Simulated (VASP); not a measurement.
A run of VASP 6.6.1:

File INCAR:

```
SYSTEM = Sn2P5
  PREC = Accurate
  ENCUT = 520
  EDIFF = 1E-7
  ISMEAR = 1
  SIGMA = 0.15
  LREAL = .False.
  LASPH = .True.
  NELM = 100
  ALGO = Normal
  ISIF = 2
  LWAVE = .False.
  LCHARG = .False.
  GGA = PE
  NBANDS = 36
```

The input KPOINTS:

```
Automatic mesh
0
Gamma
  3 3 3
  0 0 0
```

Contents of POSCAR:

```
Sn2P5
1.0
    3.6909297100      2.1309594300      3.5057649000
   -3.6909297100      2.1309594300      3.5057649000
    0.0000000000     -4.2619183500      3.5057652000
P Sn
5 2
Direct
    0.8377671843      0.2552873841      0.7802920345
    0.8190885450      0.7978529740      0.2101116690
    0.1744725154      0.7716683911     -0.0426693095
    0.7535976984      0.1949132579      0.1820554274
    0.2311345415      0.1495239383      0.7959828178
    0.2604665110      0.3248822595      0.2423975303
    0.7219871180      0.7461997167      0.7285990311
```

Potentials or basis: VASP PAW PBE potentials, release 64 (P, Sn_d).

Run with:

```console
$ cat potpaw_PBE.64/P/POTCAR potpaw_PBE.64/Sn_d/POTCAR > POTCAR
$ mpirun -np 1 vasp_std > vasp.out
```

Hardware: 1 thread of AMD EPYC 7R43 64-Core Processor (Zen 3), with other jobs on the host.

Task: How long does it take, and how much memory?

Result: It took 2.1 min on 1 thread of AMD EPYC 7R43 64-Core Processor (Zen 3), with other jobs on the host, peak memory 0.23 GiB. Counts: scf iterations 16, k points 14.
